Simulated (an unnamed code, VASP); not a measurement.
# Cr (Chromium) in two plane-wave programs, part 2 of 2

One calculation is typed for both programs; each brings its own data sets and cutoff. How far apart do they land?  The cell comes out of the VASP series on this material, whose earlier steps may have relaxed, scaled or displaced it; both programs get it as it stands.

VASP 6.6.1 and the unnamed code.

So far: The structure; the unnamed code: relaxation of cell and atoms, PBEsol.

## Step 3: VASP: relaxation of cell and atoms, PBEsol

Level of this step: PBEsol, spin-polarised from an antiferromagnetic start; plane waves and PAW (Cr_pv) (VASP).

The same cell, functional, mesh and smearing now go to VASP, with its own data sets and cutoff.

Lines of VASP's logs that name or quote its potential files are left out.

INCAR reads:

```
SYSTEM = Cr
PREC = Accurate
ENCUT = 450
EDIFF = 1E-06
NELM = 100
ISMEAR = 1
SIGMA = 0.15
LREAL = .FALSE.
ALGO = Normal
GGA = PS
NBANDS = 19
ISPIN = 2
MAGMOM = 3 -3
LMAXMIX = 4
LORBIT = 11
LWAVE = .FALSE.
LCHARG = .FALSE.
KPAR = 4
IBRION = 2
NSW = 50
ISIF = 3
EDIFFG = -0.006
```

POSCAR reads:

```
Cr
1.0
   -1.4052883704      1.4052883704      1.4054373686
    1.4052883704     -1.4052883704      1.4054373686
    2.8114050756      2.8114050756     -2.8108747372
Cr
2
Direct
    0.0000000000      0.0000000000      0.0000000000
    0.0000000000      0.0000000000      0.5000000000
```

KPOINTS reads:

```
Automatic mesh
0
Gamma
22 22 22
0 0 0
```

PAW data sets: Cr_pv (PBE family, release 64).

Launch:

```sh
$ mpirun -np 4 vasp_std
```

Numbers of over 12 decimals in the logs are rounded to 6 here.

The log of the run:

```text
[banner, memory and clock lines left out]
running    4 mpi-ranks, on    1 nodes
 distrk:  each k-point on    1 cores,    4 groups
 distr:  one band on    1 cores,    1 groups

 POSCAR found type information on POSCAR Cr
 POSCAR found :  1 types and       2 ions
|                                                                             |
|               ----> ADVICE to this user running VASP <----                  |
|                                                                             |
|     You enforced a specific xc type in the INCAR file but a different       |
|     [... a line on the potential file left out ...]
|     I HOPE YOU KNOW WHAT YOU ARE DOING!                                     |
|                                                                             |

 LDA part: xc-table for (Slater+PW92), standard interpolation
 POSCAR, INCAR and KPOINTS ok, starting setup
 FFT: planning ... GRIDC
 FFT: planning ... GRID_SOFT
 FFT: planning ... GRID
 WAVECAR not read
 entering main loop
       N       E                     dE             d eps       ncg     rms          rms(c)
DAV:   1     0.222104935599E+03    0.22210E+03   -0.12782E+04121723   0.142E+03
DAV:   2    -0.146227048638E+02   -0.23673E+03   -0.23144E+03122931   0.418E+02
DAV:   3    -0.220473009770E+02   -0.74246E+01   -0.73372E+01130622   0.894E+01
DAV:   4    -0.221561412833E+02   -0.10884E+00   -0.10857E+00162667   0.989E+00
DAV:   5    -0.221580334672E+02   -0.18922E-02   -0.18838E-02133799   0.124E+00    0.256E+01
DAV:   6    -0.201455771778E+02    0.20125E+01   -0.16602E+01123582   0.449E+01    0.847E+00
DAV:   7    -0.204565510552E+02   -0.31097E+00   -0.10686E+00125214   0.768E+00    0.530E+00
DAV:   8    -0.204752916171E+02   -0.18741E-01   -0.66140E-02154653   0.267E+00    0.163E+00
DAV:   9    -0.204769075292E+02   -0.16159E-02   -0.15748E-01148248   0.386E+00    0.483E-01
DAV:  10    -0.204780552192E+02   -0.11477E-02   -0.12933E-02127433   0.769E-01    0.134E-01
DAV:  11    -0.204781292379E+02   -0.74019E-04   -0.40933E-04155326   0.224E-01    0.668E-02
DAV:  12    -0.204781590421E+02   -0.29804E-04   -0.20467E-04156757   0.155E-01    0.228E-02
DAV:  13    -0.204781608162E+02   -0.17742E-05   -0.18343E-05139873   0.358E-02    0.694E-03
DAV:  14    -0.204781603622E+02    0.45407E-06   -0.13426E-06 75435   0.101E-02
   1 F= -.20478160E+02 E0= -.20477771E+02  d E =-.204782E+02  mag=     0.0000
 curvature:   0.00 expect dE= 0.000E+00 dE for cont linesearch  0.000E+00
 trial: gam= 0.00000 g(F)=  0.588E-59 g(S)=  0.194E-03 ort = 0.000E+00 (trialstep = 0.100E+01)
 search vector abs. value=  0.194E-03
 bond charge predicted
       N       E                     dE             d eps       ncg     rms          rms(c)
DAV:   1    -0.204833474908E+02   -0.51867E-02   -0.10512E-01121494   0.433E+00    0.640E-01
DAV:   2    -0.204782147083E+02    0.51328E-02   -0.25889E-02121893   0.176E+00    0.113E-01
DAV:   3    -0.204781117377E+02    0.10297E-03   -0.23640E-04128527   0.188E-01    0.626E-02
DAV:   4    -0.204780648536E+02    0.46884E-04   -0.56665E-05128351   0.802E-02    0.173E-02
DAV:   5    -0.204780646485E+02    0.20515E-06   -0.17928E-06109521   0.135E-02
   2 F= -.20478065E+02 E0= -.20477674E+02  d E =0.957137E-04  mag=     0.0000
 trial-energy change:    0.000096  1 .order    0.000046   -0.000194    0.000286
 step:   0.2791(harm=  0.4041)  dis= 0.00000  next Energy=   -20.478186 (dE=-0.260E-04)
 bond charge predicted
       N       E                     dE             d eps       ncg     rms          rms(c)
DAV:   1    -0.204809676088E+02   -0.29028E-02   -0.55228E-02121695   0.315E+00    0.459E-01
DAV:   2    -0.204782678543E+02    0.26998E-02   -0.13655E-02121620   0.128E+00    0.795E-02
DAV:   3    -0.204782128946E+02    0.54960E-04   -0.12484E-04128667   0.137E-01    0.436E-02
DAV:   4    -0.204781889872E+02    0.23907E-04   -0.27932E-05128602   0.564E-02    0.132E-02
DAV:   5    -0.204781894774E+02   -0.49013E-06   -0.79868E-07 86105   0.908E-03
   3 F= -.20478189E+02 E0= -.20477799E+02  d E =-.291152E-04  mag=    -0.0000
 curvature:  -0.19 expect dE=-0.201E-05 dE for cont linesearch -0.190E-05
 trial: gam= 0.00000 g(F)=  0.144E-59 g(S)=  0.104E-04 ort =-0.437E-04 (trialstep = 0.856E+00)
 search vector abs. value=  0.104E-04
 reached required accuracy - stopping structural energy minimisation
```

Parts of OUTCAR (step 3):

```text
ion  position               nearest neighbor table
   1  0.000  0.000  0.000-   2 2.43   2 2.43   2 2.43   2 2.43   2 2.81   2 2.81   2 2.81   2 2.81

  LATTYP: Found a base centered orthorhombic cell.
 ALAT       =     2.8108747372
 B/A-ratio  =     1.4140636338
 C/A-ratio  =     1.4144803874

 Subroutine GETGRP returns: Found  8 space group operations
 (whereof  8 operations were pure point group operations)

The static configuration has the point symmetry D_2h.

 Found   1596 irreducible k-points:

   k-points           NKPTS =   1596   k-points in BZ     NKDIM =   1596   number of bands    NBANDS=     19

   dimension x,y,z NGX =    18 NGY =   18 NGZ =   36
   dimension x,y,z NGXF=    36 NGYF=   36 NGZF=   72

   ENCUT  =  450.0 eV  33.07 Ry    5.75 a.u.   4.21  4.21  8.42*2*pi/ulx,y,z

   NELECT =      24.0000    total number of electrons

 k-points in reciprocal lattice and weights: Automatic mesh
   0.00000000  0.00000000  0.00000000       0.000
   0.04545455  0.00000000 -0.00000000       0.001
   0.09090909  0.00000000 -0.00000000       0.001
   0.13636364  0.00000000 -0.00000000       0.001
   0.18181818  0.00000000  0.00000000       0.001
   0.22727273  0.00000000 -0.00000000       0.001
   0.27272727  0.00000000 -0.00000000       0.001
   0.31818182  0.00000000 -0.00000000       0.001
   0.36363636  0.00000000 -0.00000000       0.001
[...]
-0.45454545  0.45454545  0.50000000       0.000
   0.50000000  0.50000000  0.50000000       0.000

 average (electrostatic) potential at core
       1 -65.1131       2 -65.1131

 E-fermi :  11.4215

 spin component 1
 k-point     1 :       0.0000    0.0000    0.0000
  band No.  band energies     occupation
    ...
      8       6.7481      1.00000
      9       8.8059      1.00000
     10      10.4492      1.00000
     11      10.4503      1.00000
     12      10.4520      1.00000
     13      12.5739     -0.00000
     14      12.5745     -0.00000
     15      12.6000     -0.00000
     16      12.6195     -0.00000
     17      12.9430     -0.00000
    ...

 k-point     2 :       0.0455    0.0000   -0.0000
  band No.  band energies     occupation
    ...
      8       6.8067      1.00000
      9       8.8247      1.00000
     10      10.4125      1.00000
     11      10.4448      1.00000
     12      10.5159      1.00000
     13      12.1201     -0.00000
     14      12.5305     -0.00000
     15      12.5766     -0.00000
     16      12.5923     -0.00000
     17      13.1791     -0.00000
    ...

 k-point     3 :       0.0909    0.0000   -0.0000
  band No.  band energies     occupation
    ...
      9       8.8744      1.00000
     10      10.3031      1.00000
     11      10.4197      1.00000
     12      10.7097      1.00000
     13      11.4095      0.56713
     14      12.4192     -0.00000
     15      12.5506     -0.00000
     16      12.5851     -0.00000
     17      13.2583     -0.00000
     18      15.1076      0.00000
    ...

 k-point     4 :       0.1364    0.0000   -0.0000
  band No.  band energies     occupation
    ...
      9       8.9334      1.00000
     10      10.1344      1.00000
     11      10.3571      1.00000
     12      10.7082      1.00000
     13      11.0231      1.00056
     14      12.2933     -0.00000
     15      12.4886     -0.00000
     16      12.6018     -0.00000
     17      13.2163     -0.00000
     18      15.5923      0.00000
    ...

 k-point     5 :       0.1818    0.0000    0.0000
  band No.  band energies     occupation
    ...
      8       7.5861      1.00000
      9       8.9575      1.00000
     10       9.9243      1.00000
     11      10.1118      1.00000
     12      10.2497      1.00000
     13      11.4415      0.38825
     14      12.2141     -0.00000
     15      12.4226     -0.00000
     16      12.6291     -0.00000
     17      13.1524     -0.00000
    ...

 k-point     6 :       0.2273    0.0000   -0.0000
  band No.  band energies     occupation
    ...
      8       7.8853      1.00000
      9       8.8982      1.00000
     10       9.6930      1.00000
     11       9.7609      1.00000
     12      10.1401      1.00000
     13      11.9426     -0.00001
     14      12.2130     -0.00000
     15      12.3785     -0.00000
     16      12.6687     -0.00000
     17      13.1122     -0.00000
    ...

  Total        0.0118566      0.0118566      0.0116987      0.0025195      0.0000000      0.0000000
  in kB        0.8561767      0.8561767      0.8447748      0.1819361      0.0000000      0.0000000
  external PRESSURE =       0.8523760 kB  Pullay stress =       0.0000000 kB

  energy-cutoff  :      450.00
  volume of cell :       22.19
      direct lattice vectors                 reciprocal lattice vectors
    -1.404766291  1.404766291  1.404945534    -0.000061235  0.355869857  0.355885682
     1.404766291 -1.404766291  1.404945534     0.355869857 -0.000061235  0.355885682
     2.810499623  2.810499623 -2.809891069     0.177904311  0.177904311  0.000000000

 POSITION                                       TOTAL-FORCE (eV/Angst)
 -----------------------------------------------------------------------------------
     -0.00000      0.00000      0.00000        -0.000000      0.000000      0.000000
      1.40525      1.40525     -1.40495         0.000000     -0.000000     -0.000000
 -----------------------------------------------------------------------------------
    total drift:                                0.000000      0.000000     -0.000000

  FREE ENERGIE OF THE ION-ELECTRON SYSTEM (eV)
  ---------------------------------------------------
  free  energy   TOTEN  =       -20.4781894774 eV

  energy  without entropy=      -20.4770192172  energy(sigma->0) =      -20.47779939

 reached required accuracy - stopping structural energy minimisation

 total charge
# of ion       s       p       d       tot
------------------------------------------
    1        0.445   6.436   4.265  11.146
    2        0.445   6.436   4.265  11.146
--------------------------------------------------
tot          0.890  12.873   8.530  22.293

 magnetization (x)
# of ion       s       p       d       tot
------------------------------------------
    1       -0.000  -0.000   0.000  -0.000
    2        0.000   0.000  -0.000   0.000
--------------------------------------------------
tot          0.000   0.000   0.000   0.000

[... 1 further part left out ...]
```

CONTCAR:

```
Cr
   1.00000000000000
    -1.4047662905614338    1.4047662905614338    1.4049455343134758
     1.4047662905614338   -1.4047662905614338    1.4049455343134758
     2.8104996229166317    2.8104996229166317   -2.8098910686269516
  Cr
     2
Direct
     0.0000000000000000    0.0000000000000000    0.0000000000000000
     0.0000000000000000    0.0000000000000000    0.5000000000000000
```

The moments of the start collapse, so the state is non-magnetic; other starts or orders were not tried. LASPH is off, so gradient terms of the non-spherical density inside the spheres are left out; for open d or f shells this can shift gaps and moments. The PAW data sets were made with PBE, which is usual practice but a small mismatch for other functionals. The run keeps the 8 symmetry operations of its start, so it cannot find a distortion of lower symmetry.

## Step 4: Side by side

Known differences besides the PAW data sets themselves: both relaxations stop at a tolerance, which leaves soft axes loose, and VASP keeps its plane-wave basis; the data sets hold 28 valence electrons in the unnamed code (default PAW (the set named soft_2) files) and 24 in VASP; the cutoff is 420 eV in the unnamed code and 450 eV in VASP; the unnamed code makes its cores anew for this functional, VASP keeps those of its PBE data sets; VASP leaves aspherical gradient terms in its spheres out (LASPH is not set), the unnamed code keeps them; the unnamed code adds a Pulay correction to the stress that steers its cell, VASP none. Total energies have different zeros and are not compared.

Compared:

| quantity | unnamed code | VASP | difference |
| --- | --- | --- | --- |
| volume (Å³) | 22.29 | 22.19 | +0.48 % |
| edge a after relaxation, in the typed setting (Å) | 2.437 | 2.433 | +0.16 % |
| edge c after relaxation, in the typed setting (Å) | 4.875 | 4.868 | +0.16 % |

The walks stopped with 0.00 GPa left in the unnamed code and 0.09 GPa in VASP; each walk ends within a tolerance, so the volume difference is uncertain by about these residues over the bulk modulus, most in soft cells.

## Step 5: Outcome

| Property | Result |
| --- | --- |
| difference in volume (relaxation of cell and atoms, PBEsol) | 0.48 % |

The difference in volume is 0.48 % (relaxation of cell and atoms, PBEsol), within the 1.2 % picked in this series as the mark of a large difference, as far as the stopping tolerances let one tell. How closely two codes agree says nothing of how well the functional describes the real material.

[Lines on the potential files, build, host, timing and source positions are cut from VASP's logs without a mark.]

[Logs are printed without paths, hosts, clocks, repeated set-up lines and the standing remarks that a program may print on its own settings, such as how far it seeks lower states.]

[Hosts, paths, dates, database ids (printed as entryN), source tags and the programs' standing remarks are cut or masked in the printed files.]
